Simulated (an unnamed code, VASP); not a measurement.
# Ge (Germanium): VASP beside the unnamed code, part 4 of 5

Wanted: the spread between two codes on one cell, functional and k mesh. The structure shown is the end of the unnamed-code relaxation below.

VASP 6.6.1 and the unnamed code.

So far. Step 3 (VASP: single point, r2SCAN, pair 1): The run ends at a pressure of 9.86 GPa, with forces up to 0.0021 eV/Å.

## 6. VASP: single point, r2SCAN, pair 2

Level of this step: r2SCAN; plane waves and PAW (Ge_d) (VASP).

The same cell, functional, mesh and smearing now go to VASP, with its own data sets.

The input, INCAR:

```
SYSTEM = Ge
PREC = Accurate
ENCUT = 550
EDIFF = 1E-06
NELM = 120
ISMEAR = 0
SIGMA = 0.02
LREAL = .FALSE.
ALGO = Normal
METAGGA = R2SCAN
LASPH = .TRUE.
NBANDS = 20
LORBIT = 11
LWAVE = .FALSE.
LCHARG = .FALSE.
ISIF = 2
ISYM = 2
GGA_COMPAT = .FALSE.
EFERMI = MIDGAP
LMIXTAU = .TRUE.
KPAR = 2
```

The input, POSCAR:

```
Ge
1.0
   -0.0000636722      2.7591255828      2.7591255828
    2.7591255828     -0.0000636722      2.7591255828
    2.7591255828      2.7591255828     -0.0000636722
Ge
2
Direct
    0.5000000000      0.5000000000      0.4999570868
    0.7500000000      0.7500000000      0.7499570868
```

The input, KPOINTS:

```
Points of the shifted mesh
1728
Reciprocal
 0.0416666667  0.0416666667  0.0416666667 1
 0.0416666667  0.0416666667  0.1250000000 1
 0.0416666667  0.0416666667  0.2083333333 1
 0.0416666667  0.0416666667  0.2916666667 1
 0.0416666667  0.0416666667  0.3750000000 1
 0.0416666667  0.0416666667  0.4583333333 1
 0.0416666667  0.0416666667  0.5416666667 1
 0.0416666667  0.0416666667  0.6250000000 1
 0.0416666667  0.0416666667  0.7083333333 1
 0.0416666667  0.0416666667  0.7916666667 1
 0.0416666667  0.0416666667  0.8750000000 1
 0.0416666667  0.0416666667  0.9583333333 1
 0.0416666667  0.1250000000  0.0416666667 1
 0.0416666667  0.1250000000  0.1250000000 1
 0.0416666667  0.1250000000  0.2083333333 1
 0.0416666667  0.1250000000  0.2916666667 1
 0.0416666667  0.1250000000  0.3750000000 1
 0.0416666667  0.1250000000  0.4583333333 1
 0.0416666667  0.1250000000  0.5416666667 1
 0.0416666667  0.1250000000  0.6250000000 1
 0.0416666667  0.1250000000  0.7083333333 1
 0.0416666667  0.1250000000  0.7916666667 1
 0.0416666667  0.1250000000  0.8750000000 1
 0.0416666667  0.1250000000  0.9583333333 1
 0.0416666667  0.2083333333  0.0416666667 1
 0.0416666667  0.2083333333  0.1250000000 1
 0.0416666667  0.2083333333  0.2083333333 1
 0.0416666667  0.2083333333  0.2916666667 1
 0.0416666667  0.2083333333  0.3750000000 1
 0.0416666667  0.2083333333  0.4583333333 1
 0.0416666667  0.2083333333  0.5416666667 1
 0.0416666667  0.2083333333  0.6250000000 1
 0.0416666667  0.2083333333  0.7083333333 1
 0.0416666667  0.2083333333  0.7916666667 1
 0.0416666667  0.2083333333  0.8750000000 1
 0.0416666667  0.2083333333  0.9583333333 1
 0.0416666667  0.2916666667  0.0416666667 1
 0.0416666667  0.2916666667  0.1250000000 1
 0.0416666667  0.2916666667  0.2083333333 1
 0.0416666667  0.2916666667  0.2916666667 1
 0.0416666667  0.2916666667  0.3750000000 1
 0.0416666667  0.2916666667  0.4583333333 1
 0.0416666667  0.2916666667  0.5416666667 1
 0.0416666667  0.2916666667  0.6250000000 1
 0.0416666667  0.2916666667  0.7083333333 1
 0.0416666667  0.2916666667  0.7916666667 1
 0.0416666667  0.2916666667  0.8750000000 1
 0.0416666667  0.2916666667  0.9583333333 1
 0.0416666667  0.3750000000  0.0416666667 1
 0.0416666667  0.3750000000  0.1250000000 1
 0.0416666667  0.3750000000  0.2083333333 1
 0.0416666667  0.3750000000  0.2916666667 1
 0.0416666667  0.3750000000  0.3750000000 1
 0.0416666667  0.3750000000  0.4583333333 1
 0.0416666667  0.3750000000  0.5416666667 1
 0.0416666667  0.3750000000  0.6250000000 1
 0.0416666667  0.3750000000  0.7083333333 1
 0.0416666667  0.3750000000  0.7916666667 1
 0.0416666667  0.3750000000  0.8750000000 1
 0.0416666667  0.3750000000  0.9583333333 1
 0.0416666667  0.4583333333  0.0416666667 1
 0.0416666667  0.4583333333  0.1250000000 1
 0.0416666667  0.4583333333  0.2083333333 1
 0.0416666667  0.4583333333  0.2916666667 1
 0.0416666667  0.4583333333  0.3750000000 1
 0.0416666667  0.4583333333  0.4583333333 1
 0.0416666667  0.4583333333  0.5416666667 1
 0.0416666667  0.4583333333  0.6250000000 1
 0.0416666667  0.4583333333  0.7083333333 1
 0.0416666667  0.4583333333  0.7916666667 1
 0.0416666667  0.4583333333  0.8750000000 1
 0.0416666667  0.4583333333  0.9583333333 1
 0.0416666667  0.5416666667  0.0416666667 1
 0.0416666667  0.5416666667  0.1250000000 1
 0.0416666667  0.5416666667  0.2083333333 1
 0.0416666667  0.5416666667  0.2916666667 1
 0.0416666667  0.5416666667  0.3750000000 1
 0.0416666667  0.5416666667  0.4583333333 1
 0.0416666667  0.5416666667  0.5416666667 1
 0.0416666667  0.5416666667  0.6250000000 1
 0.0416666667  0.5416666667  0.7083333333 1
 0.0416666667  0.5416666667  0.7916666667 1
 0.0416666667  0.5416666667  0.8750000000 1
 0.0416666667  0.5416666667  0.9583333333 1
 0.0416666667  0.6250000000  0.0416666667 1
 0.0416666667  0.6250000000  0.1250000000 1
 0.0416666667  0.6250000000  0.2083333333 1
 0.0416666667  0.6250000000  0.2916666667 1
 0.0416666667  0.6250000000  0.3750000000 1
 0.0416666667  0.6250000000  0.4583333333 1
 0.0416666667  0.6250000000  0.5416666667 1
 0.0416666667  0.6250000000  0.6250000000 1
 0.0416666667  0.6250000000  0.7083333333 1
 0.0416666667  0.6250000000  0.7916666667 1
 0.0416666667  0.6250000000  0.8750000000 1
 0.0416666667  0.6250000000  0.9583333333 1
 0.0416666667  0.7083333333  0.0416666667 1
 0.0416666667  0.7083333333  0.1250000000 1
 0.0416666667  0.7083333333  0.2083333333 1
 0.0416666667  0.7083333333  0.2916666667 1
 0.0416666667  0.7083333333  0.3750000000 1
 0.0416666667  0.7083333333  0.4583333333 1
 0.0416666667  0.7083333333  0.5416666667 1
 0.0416666667  0.7083333333  0.6250000000 1
 0.0416666667  0.7083333333  0.7083333333 1
 0.0416666667  0.7083333333  0.7916666667 1
 0.0416666667  0.7083333333  0.8750000000 1
 0.0416666667  0.7083333333  0.9583333333 1
 0.0416666667  0.7916666667  0.0416666667 1
 0.0416666667  0.7916666667  0.1250000000 1
 0.0416666667  0.7916666667  0.2083333333 1
 0.0416666667  0.7916666667  0.2916666667 1
[... 1390 lines left out ...]
 0.8750000000  0.4583333333  0.1250000000 1
 0.8750000000  0.4583333333  0.2083333333 1
 0.8750000000  0.4583333333  0.2916666667 1
 0.8750000000  0.4583333333  0.3750000000 1
 0.8750000000  0.4583333333  0.4583333333 1
 0.8750000000  0.4583333333  0.5416666667 1
 0.8750000000  0.4583333333  0.6250000000 1
 0.8750000000  0.4583333333  0.7083333333 1
 0.8750000000  0.4583333333  0.7916666667 1
 0.8750000000  0.4583333333  0.8750000000 1
 0.8750000000  0.4583333333  0.9583333333 1
 0.8750000000  0.5416666667  0.0416666667 1
 0.8750000000  0.5416666667  0.1250000000 1
 0.8750000000  0.5416666667  0.2083333333 1
 0.8750000000  0.5416666667  0.2916666667 1
 0.8750000000  0.5416666667  0.3750000000 1
 0.8750000000  0.5416666667  0.4583333333 1
 0.8750000000  0.5416666667  0.5416666667 1
 0.8750000000  0.5416666667  0.6250000000 1
 0.8750000000  0.5416666667  0.7083333333 1
 0.8750000000  0.5416666667  0.7916666667 1
 0.8750000000  0.5416666667  0.8750000000 1
 0.8750000000  0.5416666667  0.9583333333 1
 0.8750000000  0.6250000000  0.0416666667 1
 0.8750000000  0.6250000000  0.1250000000 1
 0.8750000000  0.6250000000  0.2083333333 1
 0.8750000000  0.6250000000  0.2916666667 1
 0.8750000000  0.6250000000  0.3750000000 1
 0.8750000000  0.6250000000  0.4583333333 1
 0.8750000000  0.6250000000  0.5416666667 1
 0.8750000000  0.6250000000  0.6250000000 1
 0.8750000000  0.6250000000  0.7083333333 1
 0.8750000000  0.6250000000  0.7916666667 1
 0.8750000000  0.6250000000  0.8750000000 1
 0.8750000000  0.6250000000  0.9583333333 1
 0.8750000000  0.7083333333  0.0416666667 1
 0.8750000000  0.7083333333  0.1250000000 1
 0.8750000000  0.7083333333  0.2083333333 1
 0.8750000000  0.7083333333  0.2916666667 1
 0.8750000000  0.7083333333  0.3750000000 1
 0.8750000000  0.7083333333  0.4583333333 1
 0.8750000000  0.7083333333  0.5416666667 1
 0.8750000000  0.7083333333  0.6250000000 1
 0.8750000000  0.7083333333  0.7083333333 1
 0.8750000000  0.7083333333  0.7916666667 1
 0.8750000000  0.7083333333  0.8750000000 1
 0.8750000000  0.7083333333  0.9583333333 1
 0.8750000000  0.7916666667  0.0416666667 1
 0.8750000000  0.7916666667  0.1250000000 1
 0.8750000000  0.7916666667  0.2083333333 1
 0.8750000000  0.7916666667  0.2916666667 1
 0.8750000000  0.7916666667  0.3750000000 1
 0.8750000000  0.7916666667  0.4583333333 1
 0.8750000000  0.7916666667  0.5416666667 1
 0.8750000000  0.7916666667  0.6250000000 1
 0.8750000000  0.7916666667  0.7083333333 1
 0.8750000000  0.7916666667  0.7916666667 1
 0.8750000000  0.7916666667  0.8750000000 1
 0.8750000000  0.7916666667  0.9583333333 1
 0.8750000000  0.8750000000  0.0416666667 1
 0.8750000000  0.8750000000  0.1250000000 1
 0.8750000000  0.8750000000  0.2083333333 1
 0.8750000000  0.8750000000  0.2916666667 1
 0.8750000000  0.8750000000  0.3750000000 1
 0.8750000000  0.8750000000  0.4583333333 1
 0.8750000000  0.8750000000  0.5416666667 1
 0.8750000000  0.8750000000  0.6250000000 1
 0.8750000000  0.8750000000  0.7083333333 1
 0.8750000000  0.8750000000  0.7916666667 1
 0.8750000000  0.8750000000  0.8750000000 1
 0.8750000000  0.8750000000  0.9583333333 1
 0.8750000000  0.9583333333  0.0416666667 1
 0.8750000000  0.9583333333  0.1250000000 1
 0.8750000000  0.9583333333  0.2083333333 1
 0.8750000000  0.9583333333  0.2916666667 1
 0.8750000000  0.9583333333  0.3750000000 1
 0.8750000000  0.9583333333  0.4583333333 1
 0.8750000000  0.9583333333  0.5416666667 1
 0.8750000000  0.9583333333  0.6250000000 1
 0.8750000000  0.9583333333  0.7083333333 1
 0.8750000000  0.9583333333  0.7916666667 1
 0.8750000000  0.9583333333  0.8750000000 1
 0.8750000000  0.9583333333  0.9583333333 1
 0.9583333333  0.0416666667  0.0416666667 1
 0.9583333333  0.0416666667  0.1250000000 1
 0.9583333333  0.0416666667  0.2083333333 1
 0.9583333333  0.0416666667  0.2916666667 1
 0.9583333333  0.0416666667  0.3750000000 1
 0.9583333333  0.0416666667  0.4583333333 1
 0.9583333333  0.0416666667  0.5416666667 1
 0.9583333333  0.0416666667  0.6250000000 1
 0.9583333333  0.0416666667  0.7083333333 1
 0.9583333333  0.0416666667  0.7916666667 1
 0.9583333333  0.0416666667  0.8750000000 1
 0.9583333333  0.0416666667  0.9583333333 1
 0.9583333333  0.1250000000  0.0416666667 1
 0.9583333333  0.1250000000  0.1250000000 1
 0.9583333333  0.1250000000  0.2083333333 1
 0.9583333333  0.1250000000  0.2916666667 1
 0.9583333333  0.1250000000  0.3750000000 1
 0.9583333333  0.1250000000  0.4583333333 1
 0.9583333333  0.1250000000  0.5416666667 1
 0.9583333333  0.1250000000  0.6250000000 1
 0.9583333333  0.1250000000  0.7083333333 1
 0.9583333333  0.1250000000  0.7916666667 1
 0.9583333333  0.1250000000  0.8750000000 1
 0.9583333333  0.1250000000  0.9583333333 1
 0.9583333333  0.2083333333  0.0416666667 1
 0.9583333333  0.2083333333  0.1250000000 1
 0.9583333333  0.2083333333  0.2083333333 1
 0.9583333333  0.2083333333  0.2916666667 1
 0.9583333333  0.2083333333  0.3750000000 1
 0.9583333333  0.2083333333  0.4583333333 1
 0.9583333333  0.2083333333  0.5416666667 1
 0.9583333333  0.2083333333  0.6250000000 1
 0.9583333333  0.2083333333  0.7083333333 1
 0.9583333333  0.2083333333  0.7916666667 1
 0.9583333333  0.2083333333  0.8750000000 1
 0.9583333333  0.2083333333  0.9583333333 1
 0.9583333333  0.2916666667  0.0416666667 1
 0.9583333333  0.2916666667  0.1250000000 1
 0.9583333333  0.2916666667  0.2083333333 1
 0.9583333333  0.2916666667  0.2916666667 1
 0.9583333333  0.2916666667  0.3750000000 1
 0.9583333333  0.2916666667  0.4583333333 1
 0.9583333333  0.2916666667  0.5416666667 1
 0.9583333333  0.2916666667  0.6250000000 1
 0.9583333333  0.2916666667  0.7083333333 1
 0.9583333333  0.2916666667  0.7916666667 1
 0.9583333333  0.2916666667  0.8750000000 1
 0.9583333333  0.2916666667  0.9583333333 1
 0.9583333333  0.3750000000  0.0416666667 1
 0.9583333333  0.3750000000  0.1250000000 1
 0.9583333333  0.3750000000  0.2083333333 1
 0.9583333333  0.3750000000  0.2916666667 1
 0.9583333333  0.3750000000  0.3750000000 1
 0.9583333333  0.3750000000  0.4583333333 1
 0.9583333333  0.3750000000  0.5416666667 1
 0.9583333333  0.3750000000  0.6250000000 1
 0.9583333333  0.3750000000  0.7083333333 1
 0.9583333333  0.3750000000  0.7916666667 1
 0.9583333333  0.3750000000  0.8750000000 1
 0.9583333333  0.3750000000  0.9583333333 1
 0.9583333333  0.4583333333  0.0416666667 1
 0.9583333333  0.4583333333  0.1250000000 1
 0.9583333333  0.4583333333  0.2083333333 1
 0.9583333333  0.4583333333  0.2916666667 1
 0.9583333333  0.4583333333  0.3750000000 1
 0.9583333333  0.4583333333  0.4583333333 1
 0.9583333333  0.4583333333  0.5416666667 1
 0.9583333333  0.4583333333  0.6250000000 1
 0.9583333333  0.4583333333  0.7083333333 1
 0.9583333333  0.4583333333  0.7916666667 1
 0.9583333333  0.4583333333  0.8750000000 1
 0.9583333333  0.4583333333  0.9583333333 1
 0.9583333333  0.5416666667  0.0416666667 1
 0.9583333333  0.5416666667  0.1250000000 1
 0.9583333333  0.5416666667  0.2083333333 1
 0.9583333333  0.5416666667  0.2916666667 1
 0.9583333333  0.5416666667  0.3750000000 1
 0.9583333333  0.5416666667  0.4583333333 1
 0.9583333333  0.5416666667  0.5416666667 1
 0.9583333333  0.5416666667  0.6250000000 1
 0.9583333333  0.5416666667  0.7083333333 1
 0.9583333333  0.5416666667  0.7916666667 1
 0.9583333333  0.5416666667  0.8750000000 1
 0.9583333333  0.5416666667  0.9583333333 1
 0.9583333333  0.6250000000  0.0416666667 1
 0.9583333333  0.6250000000  0.1250000000 1
 0.9583333333  0.6250000000  0.2083333333 1
 0.9583333333  0.6250000000  0.2916666667 1
 0.9583333333  0.6250000000  0.3750000000 1
 0.9583333333  0.6250000000  0.4583333333 1
 0.9583333333  0.6250000000  0.5416666667 1
 0.9583333333  0.6250000000  0.6250000000 1
 0.9583333333  0.6250000000  0.7083333333 1
 0.9583333333  0.6250000000  0.7916666667 1
 0.9583333333  0.6250000000  0.8750000000 1
 0.9583333333  0.6250000000  0.9583333333 1
 0.9583333333  0.7083333333  0.0416666667 1
 0.9583333333  0.7083333333  0.1250000000 1
 0.9583333333  0.7083333333  0.2083333333 1
 0.9583333333  0.7083333333  0.2916666667 1
 0.9583333333  0.7083333333  0.3750000000 1
 0.9583333333  0.7083333333  0.4583333333 1
 0.9583333333  0.7083333333  0.5416666667 1
 0.9583333333  0.7083333333  0.6250000000 1
 0.9583333333  0.7083333333  0.7083333333 1
 0.9583333333  0.7083333333  0.7916666667 1
 0.9583333333  0.7083333333  0.8750000000 1
 0.9583333333  0.7083333333  0.9583333333 1
 0.9583333333  0.7916666667  0.0416666667 1
 0.9583333333  0.7916666667  0.1250000000 1
 0.9583333333  0.7916666667  0.2083333333 1
 0.9583333333  0.7916666667  0.2916666667 1
 0.9583333333  0.7916666667  0.3750000000 1
 0.9583333333  0.7916666667  0.4583333333 1
 0.9583333333  0.7916666667  0.5416666667 1
 0.9583333333  0.7916666667  0.6250000000 1
 0.9583333333  0.7916666667  0.7083333333 1
 0.9583333333  0.7916666667  0.7916666667 1
 0.9583333333  0.7916666667  0.8750000000 1
 0.9583333333  0.7916666667  0.9583333333 1
 0.9583333333  0.8750000000  0.0416666667 1
 0.9583333333  0.8750000000  0.1250000000 1
 0.9583333333  0.8750000000  0.2083333333 1
 0.9583333333  0.8750000000  0.2916666667 1
 0.9583333333  0.8750000000  0.3750000000 1
 0.9583333333  0.8750000000  0.4583333333 1
 0.9583333333  0.8750000000  0.5416666667 1
 0.9583333333  0.8750000000  0.6250000000 1
 0.9583333333  0.8750000000  0.7083333333 1
 0.9583333333  0.8750000000  0.7916666667 1
 0.9583333333  0.8750000000  0.8750000000 1
 0.9583333333  0.8750000000  0.9583333333 1
 0.9583333333  0.9583333333  0.0416666667 1
 0.9583333333  0.9583333333  0.1250000000 1
 0.9583333333  0.9583333333  0.2083333333 1
 0.9583333333  0.9583333333  0.2916666667 1
 0.9583333333  0.9583333333  0.3750000000 1
 0.9583333333  0.9583333333  0.4583333333 1
 0.9583333333  0.9583333333  0.5416666667 1
 0.9583333333  0.9583333333  0.6250000000 1
 0.9583333333  0.9583333333  0.7083333333 1
 0.9583333333  0.9583333333  0.7916666667 1
 0.9583333333  0.9583333333  0.8750000000 1
 0.9583333333  0.9583333333  0.9583333333 1
```

The projector-augmented-wave data sets are Ge_d (PBE family, release 64).

The run is started by

```sh
$ mpirun -np 2 vasp_std
```

Numbers of over 12 decimals in the logs are rounded to 6 here.

Log:

```text
[banner, memory and clock lines left out]
running    2 mpi-ranks, on    1 nodes
[...]
[... a notice as in an earlier step ...]

 LDA part: xc-table for (None), standard interpolation
 POSCAR, INCAR and KPOINTS ok, starting setup
[...]
entering main loop
       N       E                     dE             d eps       ncg     rms          rms(c)
DAV:   1     0.171054733066E+03    0.17105E+03   -0.15724E+04 74756   0.418E+03
DAV:   2    -0.369760726182E+01   -0.17475E+03   -0.16989E+03 69212   0.629E+02
DAV:   3    -0.294991713463E+02   -0.25802E+02   -0.25597E+02 77424   0.151E+02
DAV:   4    -0.303279596014E+02   -0.82879E+00   -0.82808E+00 78472   0.317E+01
[...]
DAV:  17    -0.276648435829E+02    0.11897E-05   -0.17033E-07 46660   0.509E-03    0.681E-03
DAV:  18    -0.276648574075E+02   -0.13825E-04   -0.29077E-06 56164   0.213E-02    0.294E-03
DAV:  19    -0.276648574473E+02   -0.39815E-07   -0.21013E-07 43692   0.608E-03
   1 F= -.27664857E+02 E0= -.27664857E+02  d E =-.122794-165
```

Parts of OUTCAR (step 6):

```text
  Total        1.9709930      1.9709930      1.9709930      0.0009584      0.0009584      0.0009584
  in kB       75.1685610     75.1685610     75.1685610      0.0365515      0.0365515      0.0365515
  external PRESSURE =      75.1685610 kB  Pullay stress =       0.0000000 kB

 POSITION                                       TOTAL-FORCE (eV/Angst)
 -----------------------------------------------------------------------------------
      2.75898      2.75898      2.75909        -0.001345     -0.001345     -0.001345
      4.13852      4.13852      4.13864         0.001345      0.001345      0.001345
 -----------------------------------------------------------------------------------
    total drift:                                0.000003      0.000003     -0.000000

  FREE ENERGIE OF THE ION-ELECTRON SYSTEM (eV)
  ---------------------------------------------------
  free  energy   TOTEN  =       -27.6648574473 eV

  energy  without entropy=      -27.6648574473  energy(sigma->0) =      -27.66485745

[... 1 part as in an earlier step ...]

[... 2 further parts left out ...]
[key lines of the parts left out:]
E-fermi :   5.9018
```

The run ends at a pressure of 7.52 GPa, with forces up to 0.0023 eV/Å.

## 7. Comparison

Compared:

```csv
quantity,unnamed code,VASP,difference
pressure (GPa),7.25,7.52,-0.27
gap on the k mesh (eV),0.796,0.771,+0.025
```

A gap on the mesh is an upper bound, since the band edges may lie between its points.

## 8. The unnamed code: relaxation, r2SCAN

This run makes the geometry at which the two programs are then compared. The cell compared in this pair holds 43.84 Å³, against 42.01 Å³ for the pair before.

The structure compared here is the end of the unnamed-code relaxation.

The input, input.yaml:

```yaml
crystal:
  lattice:
    - [0.0, 2.7985792792, 2.7985792792]
    - [2.7985792792, 0.0, 2.7985792792]
    - [2.7985792792, 2.7985792792, 0.0]
  atoms:
    - { symbol: Ge, position: [0.4999839011, 0.4999839011, 0.4999839011] }
    - { symbol: Ge, position: [0.7500160989, 0.7500160989, 0.7500160989] }
kpoints:
  mp_grid: { grid: [12, 12, 12], shift: [0.5, 0.5, 0.5] }
hamiltonian:
  xc: r2scan
  pseudopotentials: { kind: paw, paw: { folder: soft_1 } }
scf:
  occupations: { method: gaussian, width: 0.02 }
output:
  forces: true
  stress: true
  eigenvalues: true
relax:
  adjacent_minimum: "off"
  f_tol: 0.001
  max_steps: 60
  cell: { stress_tol: 0.01, fix: [volume] }
```

The run is started by

```sh
$ dft run input.yaml --threads 4 --pin off --max-ram 10240MiB --backend cpu --events-out ev --progress --plain --runs-dir out
```

Log:

```text
[...]
Crystal: 2 atoms, lattice volume = 43.837 Å³
Basis set: ecut = 500 eV, 1139 PW (Γ), exchange–correlation on 120×120×120 points (64 copies of the dense FFT grid, shifted against one another)
Bands: 18, of which v1, the nominal top of the filled ones, is band 14 counted from 1 (13 counted from 0)
Symmetry: 12 space group operations
[...]
k-points: 182 of 1728
[...]
--- Relaxed structure (1 steps of the walk, 1 accepted, 1 SCFs on fresh bases) ---
[...]
cell:  # Å, volume = 43.8372 Å³
    - [0.0, 2.7985792792, 2.7985792792]
    - [2.7985792792, 0.0, 2.7985792792]
    - [2.7985792792, 2.7985792792, 0.0]
  atoms:
    - { symbol: Ge, position: [0.4999839011, 0.4999839011, 0.4999839011] }
    - { symbol: Ge, position: [0.7500160989, 0.7500160989, 0.7500160989] }
[key lines of the parts left out:]
SCF converged after 5 iterations
Free energy (F): -8605.813771 eV
Fermi energy:    9.054336 eV
P = ⅓ Tr σ = 3.2114 GPa (32.114 kbar)
```

Run time: 5.2 s. Hardware: 4 threads of Intel Xeon 6975P-C (Granite Rapids), shared host; peak memory 0.6 GiB.

(Continued in part 5 of 5.)

[Lines on the potential files, build, host, timing and source positions are cut from VASP's logs without a mark.]

[Logs are printed without paths, hosts, clocks, repeated set-up lines and the standing remarks that a program may print on its own settings, such as how far it seeks lower states.]

[Hosts, paths, dates, database ids (printed as entryN), source tags and the programs' standing remarks are cut or masked in the printed files.]

[VASP runs that did not converge can be left out without a line of their own.]
